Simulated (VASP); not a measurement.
# A point defect in KCaF3 (Pnma), part 2 of 4

How easily does a point defect form in KCaF3 (Pnma)? The host is relaxed first, then a supercell is run with and without the defect. The start is a computed cell from the Materials Project.

VASP 6.6.1, plane waves and PAW; the level of theory is named at each step.

So far. Step 2 (Relaxing the host crystal): The run ended after 6 ionic steps, 0.013 eV below its first step, once forces and stress met EDIFFG = -0.02.

### 3. Screening in the host

This step: PBE; plane waves and PAW (K_pv, Ca_pv, F) (VASP 6.6.1).

Charged cells interact with their images through the host's screening, so the correction needs its dielectric constant.

Input file INCAR:

```
SYSTEM = KCaF3
PREC = Accurate
ENCUT = 400
EDIFF = 1E-08
NELM = 120
ISMEAR = 0
SIGMA = 0.05
LREAL = .FALSE.
ALGO = Normal
GGA = PE
NBANDS = 92
LWAVE = .FALSE.
LCHARG = .FALSE.
KPAR = 4
LEPSILON = .TRUE.
```

Input file POSCAR:

```
KCaF3
1.0
    6.2536165044      0.0000000000      0.0000000000
    0.0000000000      8.7123647101      0.0000000000
    0.0000000000      0.0000000000      6.1498613096
K Ca F
4 4 12
Direct
    0.0424311756      0.2500000000      0.4899901975
    0.4575688244      0.7500000000      0.9899901975
    0.5424311756      0.2500000000      0.0100098025
    0.9575688244      0.7500000000      0.5100098025
    0.0000000000      0.0000000000      0.0000000000
    0.5000000000      0.0000000000      0.5000000000
    0.5000000000      0.5000000000      0.5000000000
    0.0000000000      0.5000000000      0.0000000000
    0.2899721726      0.4586632661      0.2085662471
    0.2100278274      0.5413367339      0.7085662471
    0.7899721726      0.0413367339      0.2914337529
    0.7100278274      0.9586632661      0.7914337529
    0.7100278274      0.5413367339      0.7914337529
    0.7899721726      0.4586632661      0.2914337529
    0.2100278274      0.9586632661      0.7085662471
    0.2899721726      0.0413367339      0.2085662471
    0.9734461672      0.2500000000      0.9214332510
    0.5265538328      0.7500000000      0.4214332510
    0.4734461672      0.2500000000      0.5785667490
    0.0265538328      0.7500000000      0.0785667490
```

Input file KPOINTS:

```
Automatic mesh
0
Gamma
4 3 4
0 0 0
```

The projector-augmented-wave data sets are K_pv, Ca_pv and F (PBE family, release 64).

The run is started by

```bash
mpirun -np 4 vasp_std
```

Log:

```text
[banner, memory and clock lines left out]
running    4 mpi-ranks, on    1 nodes
 distrk:  each k-point on    1 cores,    4 groups
 distr:  one band on    1 cores,    1 groups

 POSCAR found type information on POSCAR K CaF
 POSCAR found :  3 types and      20 ions
|                                                                             |
|               ----> ADVICE to this user running VASP <----                  |
|                                                                             |
|     You have a (more or less) 'large supercell' and for larger cells it     |
|     might be more efficient to use real-space projection operators.         |
|     Therefore, try LREAL= Auto in the INCAR file.                           |
|     Mind: For very accurate calculation, you might also keep the            |
|     reciprocal projection scheme (i.e. LREAL=.FALSE.).                      |
|                                                                             |

 LDA part: xc-table for (Slater+PW92), standard interpolation
 POSCAR, INCAR and KPOINTS ok, starting setup
 FFT: planning ... GRIDC
 FFT: planning ... GRID_SOFT
 FFT: planning ... GRID
 WAVECAR not read
 entering main loop
       N       E                     dE             d eps       ncg     rms          rms(c)
DAV:   1     0.227744164104E+04    0.22774E+04   -0.45361E+04  3964   0.180E+03
DAV:   2     0.659851311500E+03   -0.16176E+04   -0.14787E+04  3576   0.556E+02
DAV:   3    -0.672280606400E+01   -0.66657E+03   -0.63608E+03  4004   0.272E+02
DAV:   4    -0.109828622790E+03   -0.10311E+03   -0.10244E+03  4912   0.117E+02
DAV:   5    -0.112782100302E+03   -0.29535E+01   -0.29463E+01  5016   0.261E+01    0.180E+01
DAV:   6    -0.103076690808E+03    0.97054E+01   -0.41587E+01  5320   0.281E+01    0.783E+00
DAV:   7    -0.103039172384E+03    0.37518E-01   -0.26087E+00  4776   0.811E+00    0.485E+00
DAV:   8    -0.102950271477E+03    0.88901E-01   -0.47329E-01  5160   0.510E+00    0.859E-01
DAV:   9    -0.102953858455E+03   -0.35870E-02   -0.12302E-01  5032   0.153E+00    0.364E-01
DAV:  10    -0.102958904397E+03   -0.50459E-02   -0.16555E-02  4872   0.554E-01    0.161E-01
DAV:  11    -0.102959225124E+03   -0.32073E-03   -0.21014E-03  5520   0.302E-01    0.358E-02
DAV:  12    -0.102959285328E+03   -0.60204E-04   -0.29156E-04  4984   0.772E-02    0.187E-02
DAV:  13    -0.102959292684E+03   -0.73558E-05   -0.34858E-05  5464   0.321E-02    0.561E-03
DAV:  14    -0.102959293910E+03   -0.12259E-05   -0.47348E-06  5016   0.107E-02    0.132E-03
DAV:  15    -0.102959294673E+03   -0.76330E-06   -0.63312E-07  4984   0.485E-03    0.632E-04
DAV:  16    -0.102959294624E+03    0.48636E-07   -0.11314E-07  4408   0.203E-03    0.320E-04
DAV:  17    -0.102959294589E+03    0.35550E-07   -0.41840E-08  3912   0.112E-03    0.310E-04
DAV:  18    -0.102959294628E+03   -0.38988E-07   -0.95411E-09  2208   0.876E-04    0.137E-04
DAV:  19    -0.102959294591E+03    0.36804E-07   -0.31865E-08  3024   0.835E-04    0.364E-04
DAV:  20    -0.102959294585E+03    0.63246E-08   -0.52315E-09  2160   0.676E-04
   1 F= -.10295929E+03 E0= -.10295929E+03  d E =-.151420E-13
 Linear response reoptimize wavefunctions to high precision
DAV:   1    -0.102959294585E+03   -0.76398E-09   -0.50932E-09  2144   0.368E-04
DAV:   2    -0.102959294586E+03   -0.32378E-09   -0.21050E-09  2040   0.249E-04
DAV:   3    -0.102959294586E+03   -0.21828E-09   -0.89956E-10  1992   0.149E-04
 Linear response G [H, r] |phi>, progress :
  Direction:   1
       N       E                     dE             d eps       ncg     rms
RMM:   1    -0.545173942498E+03   -0.54517E+03   -0.11811E+04  4447   0.746E+02
RMM:   2    -0.544138572655E+03    0.10354E+01   -0.33855E+02  6673   0.661E+01
RMM:   3    -0.544304957354E+03   -0.16638E+00   -0.22732E+01  6357   0.188E+01
RMM:   4    -0.544885085042E+03   -0.58013E+00   -0.65354E+00  6864   0.750E+00
RMM:   5    -0.544712914802E+03    0.17217E+00   -0.99866E-01  6847   0.346E+00
RMM:   6    -0.544667975034E+03    0.44940E-01    0.33227E-01  7142   0.187E+00
RMM:   7    -0.544750489178E+03   -0.82514E-01   -0.22369E-01  7137   0.103E+00
RMM:   8    -0.544694610817E+03    0.55878E-01    0.41629E-01  7379   0.608E-01
RMM:   9    -0.544745987745E+03   -0.51377E-01   -0.71984E-02  7418   0.362E-01
RMM:  10    -0.544718199312E+03    0.27788E-01    0.21446E-01  7624   0.206E-01
RMM:  11    -0.544745851630E+03   -0.27652E-01   -0.57943E-02  7513   0.998E-02
RMM:  12    -0.544694595493E+03    0.51256E-01    0.45342E-01  7592   0.662E-02
RMM:  13    -0.544776650333E+03   -0.82055E-01   -0.36664E-01  7511   0.563E-02
RMM:  14    -0.544678554601E+03    0.98096E-01    0.61529E-01  7542   0.554E-02
RMM:  15    -0.544810488485E+03   -0.13193E+00   -0.70497E-01  7578   0.543E-02
RMM:  16    -0.544674513818E+03    0.13597E+00    0.65482E-01  7659   0.538E-02
 Linear response G [H, r] |phi>, progress :
  Direction:   2
       N       E                     dE             d eps       ncg     rms
RMM:   1    -0.541548665085E+03   -0.54155E+03   -0.11821E+04  4512   0.737E+02
RMM:   2    -0.543256671243E+03   -0.17080E+01   -0.33204E+02  6591   0.643E+01
RMM:   3    -0.544590532984E+03   -0.13339E+01   -0.22567E+01  6353   0.183E+01
RMM:   4    -0.544981996696E+03   -0.39146E+00   -0.37051E+00  6801   0.711E+00
RMM:   5    -0.545063201467E+03   -0.81205E-01   -0.94391E-01  6699   0.328E+00
RMM:   6    -0.545085504809E+03   -0.22303E-01   -0.31596E-01  7098   0.175E+00
RMM:   7    -0.545092728309E+03   -0.72235E-02   -0.11351E-01  7155   0.956E-01
RMM:   8    -0.545094131151E+03   -0.14028E-02   -0.33651E-02  7393   0.534E-01
RMM:   9    -0.545094275719E+03   -0.14457E-03   -0.10531E-02  7436   0.297E-01
RMM:  10    -0.545094284170E+03   -0.84509E-05   -0.29103E-03  7600   0.146E-01
RMM:  11    -0.545094287559E+03   -0.33893E-05   -0.48645E-04  7624   0.512E-02
RMM:  12    -0.545094296610E+03   -0.90509E-05   -0.21943E-04  7708   0.270E-02
RMM:  13    -0.545094305444E+03   -0.88339E-05   -0.26005E-04  7713   0.210E-02
RMM:  14    -0.545094294358E+03    0.11086E-04   -0.13469E-04  7775   0.196E-02
RMM:  15    -0.545094303799E+03   -0.94410E-05   -0.22509E-04  7808   0.191E-02
RMM:  16    -0.545094292274E+03    0.11525E-04   -0.10679E-04  7891   0.190E-02
RMM:  17    -0.545094302302E+03   -0.10028E-04   -0.20141E-04  7977   0.190E-02
 Linear response G [H, r] |phi>, progress :
  Direction:   3
       N       E                     dE             d eps       ncg     rms
RMM:   1    -0.543003496642E+03   -0.54300E+03   -0.11777E+04  4526   0.746E+02
RMM:   2    -0.544751275166E+03   -0.17478E+01   -0.34553E+02  6676   0.657E+01
RMM:   3    -0.544446044883E+03    0.30523E+00   -0.21316E+01  6362   0.185E+01
[...]
RMM:  19    -0.109598827685E+01    0.41381E-09   -0.78351E-07  6999   0.797E-04
RMM:  20    -0.109598827783E+01   -0.97556E-09   -0.78942E-07  7063   0.792E-04
 change of polarisation eV/A/(eV/A) component  2 :    -0.002     2.192    -0.002
 dielectric tensor                  component  2 :    -0.001     2.184    -0.001
 Linear response to external field (no local field effect), progress :
  Direction:   3
       N       E                     dE             d eps       ncg     rms          rms(c)
RMM:   1    -0.743350046222E+00   -0.74335E+00   -0.68523E+00  3749   0.315E+01
RMM:   2    -0.102736170628E+01   -0.28401E+00   -0.16100E+00  5927   0.353E+00
RMM:   3    -0.109563062411E+01   -0.68269E-01   -0.19338E-01  6712   0.108E+00
RMM:   4    -0.109910475435E+01   -0.34741E-02   -0.19191E-02  7052   0.400E-01
RMM:   5    -0.109971721115E+01   -0.61246E-03   -0.36599E-03  7381   0.163E-01
RMM:   6    -0.109984849919E+01   -0.13129E-03   -0.82385E-04  7451   0.759E-02
RMM:   7    -0.109987294409E+01   -0.24445E-04   -0.18569E-04  7420   0.371E-02
RMM:   8    -0.109987762293E+01   -0.46788E-05   -0.54027E-05  7402   0.200E-02
RMM:   9    -0.109987855828E+01   -0.93535E-06   -0.15676E-05  7285   0.111E-02
RMM:  10    -0.109987875055E+01   -0.19227E-06   -0.55207E-06  7257   0.663E-03
RMM:  11    -0.109987876657E+01   -0.16025E-07   -0.21318E-06  7207   0.422E-03
RMM:  12    -0.109987878359E+01   -0.17022E-07   -0.99581E-07  7147   0.288E-03
RMM:  13    -0.109987880545E+01   -0.21856E-07   -0.62685E-07  7070   0.208E-03
RMM:  14    -0.109987882873E+01   -0.23286E-07   -0.53094E-07  7127   0.155E-03
RMM:  15    -0.109987883335E+01   -0.46153E-08   -0.36416E-07  7115   0.110E-03
RMM:  16    -0.109987883372E+01   -0.37361E-09   -0.31131E-07  7086   0.909E-04
RMM:  17    -0.109987883751E+01   -0.37898E-08   -0.32930E-07  7128   0.832E-04
RMM:  18    -0.109987884551E+01   -0.80001E-08   -0.41041E-07  7136   0.793E-04
RMM:  19    -0.109987884086E+01    0.46503E-08   -0.35534E-07  7257   0.790E-04
RMM:  20    -0.109987884530E+01   -0.44390E-08   -0.40644E-07  7305   0.779E-04
 change of polarisation eV/A/(eV/A) component  3 :    -0.019    -0.002     2.200
 dielectric tensor                  component  3 :    -0.010    -0.001     2.188
 Linear response to external field, progress :
  Direction:   1
       N       E                     dE             d eps       ncg     rms          rms(c)
RMM:   1    -0.745007697057E+00   -0.74501E+00   -0.69270E+00  3750   0.314E+01
RMM:   2    -0.102256145787E+01   -0.27755E+00   -0.15852E+00  5837   0.351E+00    0.203E+00
RMM:   3    -0.100945449105E+01    0.13107E-01   -0.29466E-01  6009   0.213E+00    0.996E-01
RMM:   4    -0.103255590819E+01   -0.23101E-01   -0.77869E-02  6385   0.127E+00    0.294E-01
RMM:   5    -0.105408224892E+01   -0.21526E-01   -0.13277E-02  6723   0.457E-01    0.832E-02
RMM:   6    -0.106215252872E+01   -0.80703E-02   -0.27595E-03  6750   0.223E-01    0.311E-02
RMM:   7    -0.106324290636E+01   -0.10904E-02   -0.75473E-04  7267   0.105E-01    0.209E-02
RMM:   8    -0.106372278436E+01   -0.47988E-03   -0.40500E-04  7072   0.526E-02    0.134E-02
RMM:   9    -0.106384728958E+01   -0.12451E-03    0.45758E-05  7174   0.290E-02    0.156E-03
RMM:  10    -0.106392504644E+01   -0.77757E-04   -0.12222E-04  7496   0.158E-02    0.153E-03
RMM:  11    -0.106393355718E+01   -0.85107E-05    0.48697E-05  7195   0.935E-03    0.629E-04
RMM:  12    -0.106393904783E+01   -0.54906E-05   -0.49547E-05  7148   0.590E-03    0.149E-04
RMM:  13    -0.106393215123E+01    0.68966E-05    0.22812E-05  7092   0.385E-03    0.978E-05
RMM:  14    -0.106393643347E+01   -0.42822E-05   -0.22253E-05  7064   0.259E-03    0.655E-05
RMM:  15    -0.106393331294E+01    0.31205E-05    0.36370E-06  6915   0.168E-03    0.356E-05
RMM:  16    -0.106393478904E+01   -0.14761E-05   -0.87944E-06  6695   0.118E-03    0.406E-05
RMM:  17    -0.106393469927E+01    0.89760E-07   -0.56450E-06  6421   0.822E-04    0.886E-06
 change of polarisation eV/A/(eV/A) component  1 :     1.980    -0.002    -0.019
 dielectric tensor                  component  1 :     2.069    -0.001    -0.010
 Linear response to external field, progress :
  Direction:   2
       N       E                     dE             d eps       ncg     rms          rms(c)
RMM:   1    -0.753101743240E+00   -0.75310E+00   -0.70918E+00  3783   0.309E+01
RMM:   2    -0.102568277649E+01   -0.27258E+00   -0.15404E+00  5852   0.345E+00    0.204E+00
RMM:   3    -0.100830572554E+01    0.17377E-01   -0.29838E-01  5960   0.212E+00    0.995E-01
RMM:   4    -0.103220839906E+01   -0.23903E-01   -0.75345E-02  6398   0.122E+00    0.293E-01
RMM:   5    -0.105351710865E+01   -0.21309E-01   -0.12554E-02  6692   0.433E-01    0.831E-02
RMM:   6    -0.106198751426E+01   -0.84704E-02   -0.23399E-03  6742   0.218E-01    0.314E-02
RMM:   7    -0.106289937083E+01   -0.91186E-03   -0.73472E-04  7179   0.974E-02    0.164E-02
RMM:   8    -0.106343239324E+01   -0.53302E-03   -0.18096E-04  6924   0.520E-02    0.646E-03
RMM:   9    -0.106350259400E+01   -0.70201E-04   -0.44266E-05  7368   0.275E-02    0.407E-03
RMM:  10    -0.106361164097E+01   -0.10905E-03   -0.49173E-05  7150   0.153E-02    0.151E-03
RMM:  11    -0.106358437755E+01    0.27263E-04   -0.10098E-05  7254   0.897E-03    0.102E-03
RMM:  12    -0.106356127403E+01    0.23104E-04   -0.13209E-05  7128   0.558E-03    0.289E-04
RMM:  13    -0.106355568000E+01    0.55940E-05   -0.28382E-06  7117   0.367E-03    0.274E-04
RMM:  14    -0.106355793618E+01   -0.22562E-05   -0.53295E-06  7144   0.249E-03    0.695E-05
RMM:  15    -0.106355646469E+01    0.14715E-05   -0.17280E-06  7076   0.163E-03    0.381E-05
RMM:  16    -0.106355689910E+01   -0.43440E-06   -0.42174E-06  6857   0.118E-03    0.498E-05
RMM:  17    -0.106355722550E+01   -0.32640E-06   -0.50400E-06  6565   0.857E-04    0.254E-05
RMM:  18    -0.106355707326E+01    0.15224E-06   -0.42354E-06  6401   0.736E-04    0.195E-05
RMM:  19    -0.106355726204E+01   -0.18879E-06   -0.51335E-06  6361   0.701E-04    0.130E-05
RMM:  20    -0.106355736729E+01   -0.10525E-06   -0.61283E-06  6452   0.689E-04    0.387E-06
 change of polarisation eV/A/(eV/A) component  2 :    -0.002     1.979    -0.002
 dielectric tensor                  component  2 :    -0.001     2.069    -0.001
 Linear response to external field, progress :
  Direction:   3
       N       E                     dE             d eps       ncg     rms          rms(c)
RMM:   1    -0.743350046222E+00   -0.74335E+00   -0.68523E+00  3749   0.315E+01
RMM:   2    -0.102738995471E+01   -0.28404E+00   -0.16103E+00  5923   0.353E+00    0.204E+00
RMM:   3    -0.101225062948E+01    0.15139E-01   -0.27878E-01  6082   0.211E+00    0.997E-01
RMM:   4    -0.103466381102E+01   -0.22413E-01   -0.77716E-02  6453   0.129E+00    0.297E-01
RMM:   5    -0.105660343042E+01   -0.21940E-01   -0.13710E-02  6716   0.462E-01    0.795E-02
RMM:   6    -0.106410771776E+01   -0.75043E-02   -0.24919E-03  6802   0.232E-01    0.332E-02
RMM:   7    -0.106524487088E+01   -0.11372E-02   -0.99095E-04  7206   0.106E-01    0.219E-02
RMM:   8    -0.106576046499E+01   -0.51559E-03   -0.22843E-04  6988   0.552E-02    0.122E-02
RMM:   9    -0.106582268171E+01   -0.62217E-04   -0.68032E-05  7195   0.302E-02    0.342E-03
RMM:  10    -0.106594770742E+01   -0.12503E-03   -0.21094E-05  7425   0.157E-02    0.146E-03
RMM:  11    -0.106593072599E+01    0.16981E-04    0.81267E-07  7473   0.895E-03    0.104E-03
RMM:  12    -0.106593312471E+01   -0.23987E-05   -0.60568E-06  7288   0.542E-03    0.406E-04
RMM:  13    -0.106593474538E+01   -0.16207E-05   -0.23458E-06  7176   0.352E-03    0.203E-04
RMM:  14    -0.106593245277E+01    0.22926E-05   -0.10721E-06  7310   0.231E-03    0.625E-05
RMM:  15    -0.106593308821E+01   -0.63545E-06   -0.11201E-06  7101   0.150E-03    0.339E-05
RMM:  16    -0.106593304291E+01    0.45304E-07   -0.32975E-06  6832   0.101E-03    0.183E-05
RMM:  17    -0.106593340715E+01   -0.36424E-06   -0.40332E-06  6549   0.763E-04    0.911E-06
 change of polarisation eV/A/(eV/A) component  3 :    -0.019    -0.002     1.983
 dielectric tensor                  component  3 :    -0.010    -0.001     2.071
 Born effective charges drift removed
```

Run time: 16 min. Hardware: 4 MPI ranks of Intel Xeon 6975P-C (Granite Rapids), shared host; peak memory 4.4 GiB.

(Continued in part 3 of 4.)

[Lines on the potential files, build, host, timing and source positions are cut from VASP's logs without a mark.]

[Logs are printed without paths, hosts, clocks, repeated set-up lines and the standing remarks that a program may print on its own settings, such as how far it seeks lower states.]

[Hosts, paths, dates, database ids (printed as entryN), source tags and the programs' standing remarks are cut or masked in the printed files.]

[In band tables of VASP the shares of atoms and orbitals are scaled to a sum of 1 inside the atoms' spheres.]

[Runs that stopped without an error message from VASP are left out.]
